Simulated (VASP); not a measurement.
# LaMgO3 (Pm-3m) in VASP: settings compared, part 2 of 2

VASP 6.6.1. Earlier steps stand in the parts before.

## Step 4: Relaxation of cell and atoms, PBEsol+D3(BJ)

This run uses another cell than the first one, of 12.29 Å³/atom, 1.071 times its volume.

Input file INCAR:

```
PREC = Accurate ; ENCUT = 600
EDIFF = 1E-6 ; ISMEAR = 1
SIGMA = 0.1 ; LREAL = False
LASPH = True ; NELM = 100
ALGO = Normal ; ISIF = 3
LWAVE = False ; LCHARG = False
GGA = PS ; IVDW = 12
IBRION = 2 ; NSW = 80
EDIFFG = -0.01
```

Input file KPOINTS:

```
regular mesh
0
Gamma
  5 5 5
```

Input file POSCAR:

```
LaMgO3
1.0
    3.9457890000      0.0000000000      0.0000000000
    0.0000000000      3.9457890000      0.0000000000
    0.0000000000      0.0000000000      3.9457890000
La Mg O
1 1 3
Direct
    0.0000000000      0.0000000000      0.0000000000
    0.5000000000      0.5000000000      0.5000000000
    0.5000000000      0.5000000000      0.0000000000
    0.5000000000      0.0000000000      0.5000000000
    0.0000000000      0.5000000000      0.5000000000
```

Potentials or basis: VASP PAW PBE potentials, release 64 (La, Mg, O).

The run is started by

```
$ cat potpaw_PBE.64/La/POTCAR potpaw_PBE.64/Mg/POTCAR potpaw_PBE.64/O/POTCAR > POTCAR
$ mpirun -np 1 vasp_std > vasp.out
```

OUTCAR:

```text
PREC = Accurate
   ENCUT = 600
   EDIFF = 1E-6
   ISMEAR = 1
   LREAL = False
   LASPH = True
   NELM = 100
   ISIF = 3
   GGA = PS
   IVDW = 12
   IBRION = 2
   NSW = 80
   EDIFFG = -0.01
 IVDW          = 12

 ion  position               nearest neighbor table
   1  0.000  0.000  0.000-   3 2.79   4 2.79   5 2.79   4 2.79   5 2.79   3 2.79   5 2.79   5 2.79
                             3 2.79   4 2.79   4 2.79   3 2.79   2 3.42   2 3.42   2 3.42   2 3.42
   2  0.500  0.500  0.500-   3 1.97   4 1.97   5 1.97   3 1.97   4 1.97   5 1.97   1 3.42   1 3.42
                             1 3.42   1 3.42   1 3.42   1 3.42   1 3.42   1 3.42
   3  0.500  0.500  0.000-   2 1.97   2 1.97   1 2.79   1 2.79   1 2.79   1 2.79
   4  0.500  0.000  0.500-   2 1.97   2 1.97   1 2.79   1 2.79   1 2.79   1 2.79
   5  0.000  0.500  0.500-   2 1.97   2 1.97   1 2.79   1 2.79   1 2.79   1 2.79

  LATTYP: Found a simple cubic cell.
 ALAT       =     3.9457890000

  Lattice vectors:

 A1 = (   3.9457890000,   0.0000000000,   0.0000000000)
 A2 = (   0.0000000000,   3.9457890000,   0.0000000000)
[... 169 lines left out ...]

  energy without entropy =      -35.59434773  energy(sigma->0) =      -35.60182354

------------------------ aborting loop because EDIFF is reached ----------------------------------------

 Edisp (eV)   -1.22961

 E8    (eV) :    -0.8335
[... 77 lines left out ...]
--------------------------------------- Ionic step        3  -------------------------------------------

 number of electron      30.9999991 magnetization

 Free energy of the ion-electron system (eV)
  ---------------------------------------------------
  ext. energy  EPLUGINS =         0.00000000
  ---------------------------------------------------
  free energy    TOTEN  =       -35.64388915 eV

  energy without entropy =      -35.63561139  energy(sigma->0) =      -35.64112990

 E-fermi :   5.8666     XC(G=0): -11.6566

 val. band max:        5.8613803024   @ k =   0.4000   0.4000   0.2000
 cond. band min:       5.8724773457   @ k =   0.4000   0.4000   0.4000
 fundamental gap:      0.0110970433
 Fermi energy:         5.8666082982

 k-point     1 :       0.0000    0.0000    0.0000
  band No.  band energies     occupation
      1     -24.5655      2.00000
      2     -11.2339      2.00000
      3      -9.6377      2.00000
      4      -9.6377      2.00000
      5      -8.0920      2.00000
      6      -8.0920      2.00000
[... 245 lines left out ...]
  FREE ENERGIE OF THE ION-ELECTRON SYSTEM (eV)
  ---------------------------------------------------
  free  energy   TOTEN  =       -36.9656314976 eV

  energy  without entropy=      -36.9573537296  energy(sigma->0) =      -36.96287224

 reached required accuracy - stopping structural energy minimisation
```

It took 28 s on 1 thread of AMD EPYC 9R45 (Zen 5), shared host; peak memory 0.18 GiB.

What came out:

* Free energy: -36.9656 eV
* Relaxed volume: 11.46 Å³/atom
* Relaxed cell: a = 3.855 Å, b = 3.855 Å, c = 3.855 Å, α = 90.00°, β = 90.00°, γ = 90.00°
* Space group after relaxing (to 0.05 Å): Pm-3m (No. 221)
* Energy gained by relaxing: 26.1 meV/atom
* Ionic steps: 3
* Pressure after relaxing: 0.0 GPa
* Band gap on the k mesh: none (metal or under the smearing width)
* Dispersion energy per atom: -0.264 eV

The path:
```csv
step,energy change (eV),largest force (eV/Å),pressure (GPa),volume (Å³)
1,0.0000,0.0000,-9.50,61.43
2,-0.0884,0.0000,6.56,55.18
3,-0.1305,0.0000,-0.01,57.31
```

Final structure:
```
La Mg O
1.0
     3.85547    0.00000    0.00000
     0.00000    3.85547    0.00000
     0.00000    0.00000    3.85547
La Mg O
1 1 3
Direct
  0.00000 0.00000 0.00000
  0.50000 0.50000 0.50000
  0.50000 0.50000 0.00000
  0.50000 0.00000 0.50000
  0.00000 0.50000 0.50000
```

Levels at points of the mesh, in eV from the Fermi level:
```tsv
k point	band 12	band 13	band 14	band 15	band 16	band 17	band 18	band 19
(0.00, 0.00, 0.00)	-1.16	-1.16	0.29	0.29	0.29	3.50	3.50	4.58
```

Caveat: the PAW data sets were made with another functional, which shifts forces and pressure a little; an odd number of electrons without spin polarisation forces a metal; a magnetic or distorted state may lie lower; pairwise dispersion overbinds metals, which lowers pressure and volume. Spin-orbit coupling is left out, which matters for the levels of La.

## Step 5: Relaxation of cell and atoms, LDA

This run uses another cell than the first one, of 12.29 Å³/atom, 1.071 times its volume.

Input file INCAR:

```
SYSTEM = LaMgO3
PREC     = Accurate       ! precision mode
ENCUT    = 600            ! plane-wave cutoff, eV
EDIFF    = 1E-6           ! SCF threshold, eV
ISMEAR   = 1              ! smearing method
SIGMA    = 0.1            ! smearing width, eV
LREAL    = .FALSE.        ! projectors in reciprocal space
LASPH    = .TRUE.         ! aspherical terms in the spheres
NELM     = 80             ! most SCF steps
ALGO     = Normal         ! electronic algorithm
ISIF     = 3              ! what is computed and relaxed
LWAVE    = .FALSE.        ! write WAVECAR
LCHARG   = .FALSE.        ! write CHGCAR
GGA      = CA             ! functional
IBRION   = 2              ! ionic algorithm
NSW      = 80             ! ionic steps
EDIFFG   = -0.01          ! ionic threshold
```

Input file KPOINTS:

```
Automatic mesh
0
G
  5 5 5
  0 0 0
```

POSCAR is that of step 4.

Potentials or basis: VASP PAW LDA potentials, release 64 (La, Mg, O).

The run is started by

```
$ cat potpaw_LDA.64/La/POTCAR potpaw_LDA.64/Mg/POTCAR potpaw_LDA.64/O/POTCAR > POTCAR
$ mpirun -np 1 vasp_std > vasp.out
```

Wall time 16 s (1 thread of AMD EPYC 9R45 (Zen 5), shared host); peak memory 0.14 GiB.

It converged, with:

```
Free energy                            : -38.0373 eV
Relaxed volume                         : 11.32 Å³/atom
Relaxed cell                           : a = 3.839 Å, b = 3.839 Å, c = 3.839 Å, α = 90.00°, β = 90.00°, γ = 90.00°
Space group after relaxing (to 0.05 Å) : Pm-3m (No. 221)
Energy gained by relaxing              : 37.4 meV/atom
Ionic steps                            : 3
Pressure after relaxing                : 0.0 GPa
Band gap on the k mesh                 : none (metal or under the smearing width)
```

Step by step:
| step | energy change (eV) | largest force (eV/Å) | pressure (GPa) | volume (Å³) |
| --- | --- | --- | --- | --- |
| 1 | 0.0000 | 0.0000 | -11.45 | 61.43 |
| 2 | -0.1183 | 0.0000 | 8.78 | 53.95 |
| 3 | -0.1871 | 0.0000 | -0.04 | 56.59 |

Final structure:
```yaml
crystal:
  lattice:
    - [3.83916, 0.00000, 0.00000]
    - [0.00000, 3.83916, 0.00000]
    - [0.00000, 0.00000, 3.83916]
  atoms:
    - { symbol: La, position: [0.00000, 0.00000, 0.00000] }
    - { symbol: Mg, position: [0.50000, 0.50000, 0.50000] }
    - { symbol: O, position: [0.50000, 0.50000, 0.00000] }
    - { symbol: O, position: [0.50000, 0.00000, 0.50000] }
    - { symbol: O, position: [0.00000, 0.50000, 0.50000] }
```

Levels at points of the mesh, in eV from the Fermi level:
| k point | band 13 | band 14 | band 15 | band 16 | band 17 | band 18 |
| --- | --- | --- | --- | --- | --- | --- |
| (0.00, 0.00, 0.00) | -1.19 | 0.30 | 0.30 | 0.30 | 3.55 | 3.55 |

Caveat: an odd number of electrons without spin polarisation forces a metal; a magnetic or distorted state may lie lower.

## Step 6: The runs side by side

```tsv
task	level	potentials or basis	cell	cutoff (eV)	gap on the mesh (eV)	pressure (GPa)	relaxed volume (Å³/atom)
single point	PBEsol+D3(BJ)	VASP PAW PBE potentials, release 64 (La, Mg, O)	Pm-3m, 11.48 Å³/atom	520	none	0.0	-
single point	LDA	VASP PAW LDA potentials, release 64 (La, Mg, O)	Pm-3m, 11.37 Å³/atom	520	none	-0.5	-
relaxation of cell and atoms	PBEsol+D3(BJ)	VASP PAW PBE potentials, release 64 (La, Mg, O)	relaxed	600	none	0.0	11.46
relaxation of cell and atoms	LDA	VASP PAW LDA potentials, release 64 (La, Mg, O)	relaxed	600	none	0.0	11.32
```

Alike in all rows: no spin polarisation; k mesh 5 × 5 × 5; smearing methfessel-paxton 0.1 eV.

Caveats: an odd number of electrons without spin polarisation forces a metal; a magnetic or distorted state may lie lower; the PAW data sets were made with another functional, which shifts forces and pressure a little (some runs); pairwise dispersion overbinds metals, which lowers pressure and volume (some runs).

Total energies depend on the potentials used, so only differences within one code and one set of settings carry meaning.
